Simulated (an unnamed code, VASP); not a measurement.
Sc3S: VASP beside the unnamed code

```
Sc S
1.0
     5.35124    0.00000    0.00000
     0.00000    5.35124    0.00000
     0.00000    0.00000    5.35124
Sc S
3 1
Cartesian
  0.0000 2.6756 2.6756
  2.6756 2.6756 0.0000
  2.6756 0.0000 2.6756
  0.0000 0.0000 0.0000
```

Alike in both runs: task single point; functional PBE; k mesh 4 × 4 × 4; occupations gaussian, width 0.1 eV; no spin polarisation.

|  | VASP | unnamed code |
| --- | --- | --- |
| version | VASP 6.6.1 | unnamed code |
| potentials or method | VASP PAW PBE potentials, release 64 (Sc_sv, S) | scalar-relativistic, plane waves, PAW |
| plane-wave cutoff (eV) | 520 | 420 |
| valence electrons in the cell | 39 | 39 |

```csv
,VASP,unnamed code,unnamed code less VASP
gap on the k mesh at the Fermi level (eV),none,none,-
pressure (GPa),-11.0,-11.0,0.00
```

A gap of «none» marks a metal or a gap that the smearing closes. The functional is the same, so the differences come from potentials, cutoffs and numerics.
